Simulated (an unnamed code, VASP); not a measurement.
# Cross-check of TiNCl (TiNCl monolayer (from Pmmn)) between VASP and the unnamed code, part 2 of 2

One calculation is typed for both programs; each brings its own data sets. How far apart do they land? Of the first pair: The structure shown is the start of the unnamed-code relaxation below; VASP solves that cell, so the two are compared at the walk's first step.

VASP 6.6.1 and the unnamed code.

So far: The starting structure; the unnamed code: relaxation, PBE with D3(BJ); VASP: single point, PBE with D3(BJ), start cell, pair 1.

## 3. VASP: single point, PBE with D3(BJ), start cell, pair 1 (continued)

Level of this step: PBE with D3(BJ), no spin polarisation; plane waves and PAW (Ti_sv, N, Cl) (VASP).

Numbers of over 12 decimals in the logs are rounded to 6 here.

Parts of OUTCAR (step 3):

```text
ion  position               nearest neighbor table
   1  0.000  0.000  0.450-   4 2.01   4 2.01   3 2.01   3 2.01   5 2.42   5 2.42
   2  0.500  0.500  0.405-   3 2.01   3 2.01   4 2.01   4 2.01   6 2.42   6 2.42
   3  0.500  0.000  0.439-   2 2.01   2 2.01   1 2.01   1 2.01
   4  0.000  0.500  0.416-   1 2.01   1 2.01   2 2.01   2 2.01
   5  0.000  0.500  0.503-   1 2.42   1 2.42
   6  0.500  0.000  0.352-   2 2.42   2 2.42

  LATTYP: Found a simple orthorhombic cell.
 ALAT       =     3.2580000000
 B/A-ratio  =     1.2084100675
 C/A-ratio  =    10.4665313076

 Subroutine GETGRP returns: Found  8 space group operations
 (whereof  4 operations were pure point group operations)

The static configuration has the point symmetry C_2v.
 The point group associated with its full space group is D_2h.

 Found     30 irreducible k-points:

   k-points           NKPTS =     30   k-points in BZ     NKDIM =     30   number of bands    NBANDS=     30

   dimension x,y,z NGX =    30 NGY =   24 NGZ =  256
   dimension x,y,z NGXF=    60 NGYF=   48 NGZF=  512

   ENCUT  =  520.0 eV  38.22 Ry    6.18 a.u.   7.32  6.06 63.40*2*pi/ulx,y,z

   NELECT =      48.0000    total number of electrons

 k-points in reciprocal lattice and weights: Automatic mesh
   0.00000000  0.00000000  0.00000000       0.013
   0.12500000  0.00000000  0.00000000       0.025
   0.25000000  0.00000000  0.00000000       0.025
   0.37500000  0.00000000  0.00000000       0.025
   0.50000000  0.00000000  0.00000000       0.013
   0.00000000  0.10000000  0.00000000       0.025
   0.12500000  0.10000000  0.00000000       0.050
   0.25000000  0.10000000  0.00000000       0.050
   0.37500000  0.10000000  0.00000000       0.050
[...]
0.37500000  0.50000000  0.00000000       0.025
   0.50000000  0.50000000  0.00000000       0.013

 dipolmoment           0.000000      0.000000     -0.000011 electrons x Angstroem

 average (electrostatic) potential at core
       1 -85.4304       2 -85.4304       3 -71.8605       4 -71.8605       5 -99.1939
       6 -99.1939

 E-fermi :  -3.6775

 k-point     1 :       0.0000    0.0000    0.0000
  band No.  band energies     occupation
    ...
     20      -6.4652      2.00000
     21      -6.1512      2.00000
     22      -5.9373      2.00000
     23      -4.9156      2.00000
     24      -3.9801      2.00000
     25      -3.3748      0.00000
     26      -2.3200      0.00000
     27      -1.8666      0.00000
     28      -1.7915      0.00000
     29      -1.7048      0.00000
    ...

 k-point     2 :       0.1250    0.0000    0.0000
  band No.  band energies     occupation
    ...
     20      -6.3042      2.00000
     21      -6.0049      2.00000
     22      -5.9312      2.00000
     23      -5.1425      2.00000
     24      -4.4955      2.00000
     25      -3.0446      0.00000
     26      -2.2526      0.00000
     27      -2.0227      0.00000
     28      -1.8595      0.00000
     29      -1.6807      0.00000
    ...

 k-point     3 :       0.2500    0.0000    0.0000
  band No.  band energies     occupation
    ...
     20      -6.4737      2.00000
     21      -5.9098      2.00000
     22      -5.8513      2.00000
     23      -5.5058      2.00000
     24      -5.4717      2.00000
     25      -2.4599      0.00000
     26      -2.2931      0.00000
     27      -2.2510      0.00000
     28      -1.8329      0.00000
     29      -1.6345      0.00000
    ...

 Edisp (eV)   -1.36808

  Total      -0.69046    -0.16278     1.15633     0.00000     0.00000     0.00000
  in kB      -2.52916    -0.59628     4.23568     0.00000     0.00000     0.00000
  external pressure =        0.37 kB  Pullay stress =        0.00 kB

  energy-cutoff  :      520.00
  volume of cell :      437.39
      direct lattice vectors                 reciprocal lattice vectors
     3.937000000  0.000000000  0.000000000     0.254000508  0.000000000  0.000000000
     0.000000000  3.258000000  0.000000000     0.000000000  0.306936771  0.000000000
     0.000000000  0.000000000 34.099959000     0.000000000  0.000000000  0.029325548

 POSITION                                       TOTAL-FORCE (eV/Angst)
 -----------------------------------------------------------------------------------
      0.00000      0.00000     15.35529         0.000000      0.000000     -0.520370
      1.96850      1.62900     13.79469         0.000000      0.000000      0.520370
      1.96850      0.00000     14.96514         0.000000      0.000000     -0.040746
      0.00000      1.62900     14.18484         0.000000      0.000000      0.040746
      0.00000      1.62900     17.14998         0.000000      0.000000      0.400403
      1.96850      0.00000     12.00000         0.000000      0.000000     -0.400403
 -----------------------------------------------------------------------------------
    total drift:                                0.000000      0.000000     -0.000164

  FREE ENERGIE OF THE ION-ELECTRON SYSTEM (eV)
  ---------------------------------------------------
  free  energy   TOTEN  =       -46.7053091141 eV

  energy  without entropy=      -46.7053091098  energy(sigma->0) =      -46.70530911

 vacuum level on the upper side and lower side of the slab         2.331         2.331

 total charge
# of ion       s       p       d       tot
------------------------------------------
    1        2.208   6.250   1.848  10.306
    2        2.208   6.250   1.848  10.306
    3        1.275   2.481   0.000   3.757
    4        1.275   2.481   0.000   3.757
    5        1.604   3.539   0.000   5.144
    6        1.604   3.539   0.000   5.144
--------------------------------------------------
tot         10.175  24.541   3.697  38.413

[... 3 further parts left out ...]
```

## 4. Comparison

Known differences besides the potentials themselves: the unnamed code cuts the interaction across the vacuum, VASP repeats the sheet with a dipole correction (LDIPOL); the cutoff is 420 eV in the unnamed code and 520 eV in VASP. Total energies have different zeros and are not compared.

Forces (eV/Å; atoms numbered as in POSCAR):

```
atom       unnamed x, y, z          VASP x, y, z
 Ti1  0.000, 0.000, -0.567  0.000, 0.000, -0.520
 Ti2   0.000, 0.000, 0.567   0.000, 0.000, 0.520
  N3  0.000, 0.000, -0.061  0.000, 0.000, -0.041
  N4   0.000, 0.000, 0.061   0.000, 0.000, 0.041
 Cl5   0.000, 0.000, 0.404   0.000, 0.000, 0.400
 Cl6  0.000, 0.000, -0.404  0.000, 0.000, -0.400
```

The forces differ by 17 meV/Å r.m.s., which is 7.7 % of the r.m.s. force of 0.219 eV/Å (both taken over all components). Where the cell holds vacuum, a pressure given here is an average over it and none of the material.

## 5. The unnamed code: relaxation, PBE with D3(BJ)

This run makes the geometry at which the two programs are then compared.

The structure compared here is the end of the unnamed-code relaxation.

This is the run of step 2 again, met here at its other cell.

## 6. VASP: single point, PBE with D3(BJ), relaxed cell, pair 2

The same cell, functional, mesh and smearing now go to VASP, with its own data sets.

INCAR reads:

```
SYSTEM = TiNCl
PREC = Accurate
ENCUT = 520
EDIFF = 1E-06
NELM = 120
ISMEAR = -1
SIGMA = 0.02
LREAL = .FALSE.
ALGO = Normal
GGA = PE
IVDW = 12
NBANDS = 30
LASPH = .TRUE.
LORBIT = 11
LWAVE = .FALSE.
LCHARG = .FALSE.
ISIF = 2
LDIPOL = .TRUE.
IDIPOL = 3
DIPOL = 0.5 0.5 0.427
LVHAR = .TRUE.
GGA_COMPAT = .FALSE.
EFERMI = MIDGAP
NELMDL = -8
KPAR = 2
```

POSCAR reads:

```
TiNCl
1.0
    3.9255775053      0.0000000000      0.0000000000
    0.0000000000      3.2495528324      0.0000000000
    0.0000000000      0.0000000000     34.0999588731
Ti N Cl
2 2 2
Direct
    0.0000000000      0.0000000000      0.4500957616
    0.5000000000      0.5000000000      0.4047433925
    0.5000000000      0.0000000000      0.4386292774
    0.0000000000      0.5000000000      0.4162098768
    0.0000000000      0.5000000000      0.5039715188
    0.5000000000      0.0000000000      0.3508676353
```

KPOINTS reads:

```
Automatic mesh
0
Gamma
8 10 1
0 0 0
```

Potentials, in the order of the species: Ti_sv, N and Cl (PBE family, release 64).

On the command line:

```bash
mpirun -np 2 vasp_std
```

The program printed:

```text
[... set-up lines as in an earlier step ...]
 entering main loop
       N       E                     dE             d eps       ncg     rms          rms(c)
DAV:   1     0.506506033910E+03    0.50651E+03   -0.21819E+04  2224   0.129E+03
DAV:   2     0.337297874284E+02   -0.47278E+03   -0.45958E+03  2422   0.348E+02
DAV:   3    -0.528087010082E+02   -0.86538E+02   -0.85494E+02  2834   0.146E+02
DAV:   4    -0.592462223774E+02   -0.64375E+01   -0.64218E+01  2642   0.393E+01
[...]
DAV:  25    -0.453541653604E+02   -0.63726E-05   -0.98508E-08   900   0.229E-03    0.538E-04
DAV:  26    -0.453541719407E+02   -0.65802E-05   -0.13171E-07   984   0.168E-03    0.283E-04
DAV:  27    -0.453541728182E+02   -0.87752E-06   -0.23662E-08   900   0.908E-04
   1 F= -.46723254E+02 E0= -.46723254E+02  d E =-.478652E-08
```

Hardware: 2 MPI ranks of Intel Xeon Platinum 8488C (Sapphire Rapids), shared host.

From OUTCAR (step 6):

```text
 Edisp (eV)   -1.36908

  Total       0.13722     0.06875     0.00960     0.00000     0.00000     0.00000
  in kB       0.50541     0.25323     0.03534     0.00000     0.00000     0.00000
  external pressure =        0.26 kB  Pullay stress =        0.00 kB

 POSITION                                       TOTAL-FORCE (eV/Angst)
 -----------------------------------------------------------------------------------
      0.00000      0.00000     15.34825         0.000000      0.000000      0.047420
      1.96279      1.62478     13.80173         0.000000      0.000000     -0.047420
      1.96279      0.00000     14.95724         0.000000      0.000000      0.025175
      0.00000      1.62478     14.19274         0.000000      0.000000     -0.025175
      0.00000      1.62478     17.18541         0.000000      0.000000     -0.003788
      1.96279      0.00000     11.96457         0.000000      0.000000      0.003788
 -----------------------------------------------------------------------------------
    total drift:                                0.000000     -0.000000     -0.000286

  FREE ENERGIE OF THE ION-ELECTRON SYSTEM (eV)
  ---------------------------------------------------
  free  energy   TOTEN  =       -46.7232542123 eV

  energy  without entropy=      -46.7232542075  energy(sigma->0) =      -46.72325421

[... 1 part as in an earlier step ...]

[... 2 further parts left out ...]
[key lines of the parts left out:]
E-fermi :  -3.8026
```

## 7. Differences

Compared:

```
              quantity  unnamed  VASP  difference
gap on the k mesh (eV)   0.611  0.601      +0.010
```

The largest component of a force difference here is 50 meV/Å. A gap on the mesh is an upper bound, since the band edges may lie between its points. Where the cell holds vacuum, a pressure given here is an average over it and none of the material.

## 8. Outcome

```json
{"r.m.s. force difference (single point, PBE with D3(BJ), start cell, pair 1)": "7.7 % of the r.m.s. force", "r.m.s. force difference (single point, PBE with D3(BJ), relaxed cell, pair 2)": "18 meV/Å"}
```

**Reading.** The r.m.s. force difference is 7.7 % of the r.m.s. force (single point, PBE with D3(BJ), start cell, pair 1), beyond the 3 % picked in this series as the mark of a large difference. What causes the difference of the single point, PBE with D3(BJ), start cell, pair 1 pair stays open here. What causes the difference of the single point, PBE with D3(BJ), relaxed cell, pair 2 pair stays open here. Such differences can come from data sets, numerical settings and the points named under the comparisons, not from the functional's error against experiment.

[Lines on the potential files, build, host, timing and source positions are cut from VASP's logs without a mark.]

[Logs are printed without paths, hosts, clocks, repeated set-up lines and the standing remarks that a program may print on its own settings, such as how far it seeks lower states.]

[Hosts, paths, dates, database ids (printed as entryN), source tags and the programs' standing remarks are cut or masked in the printed files.]

[VASP runs that did not converge can be left out without a line of their own.]
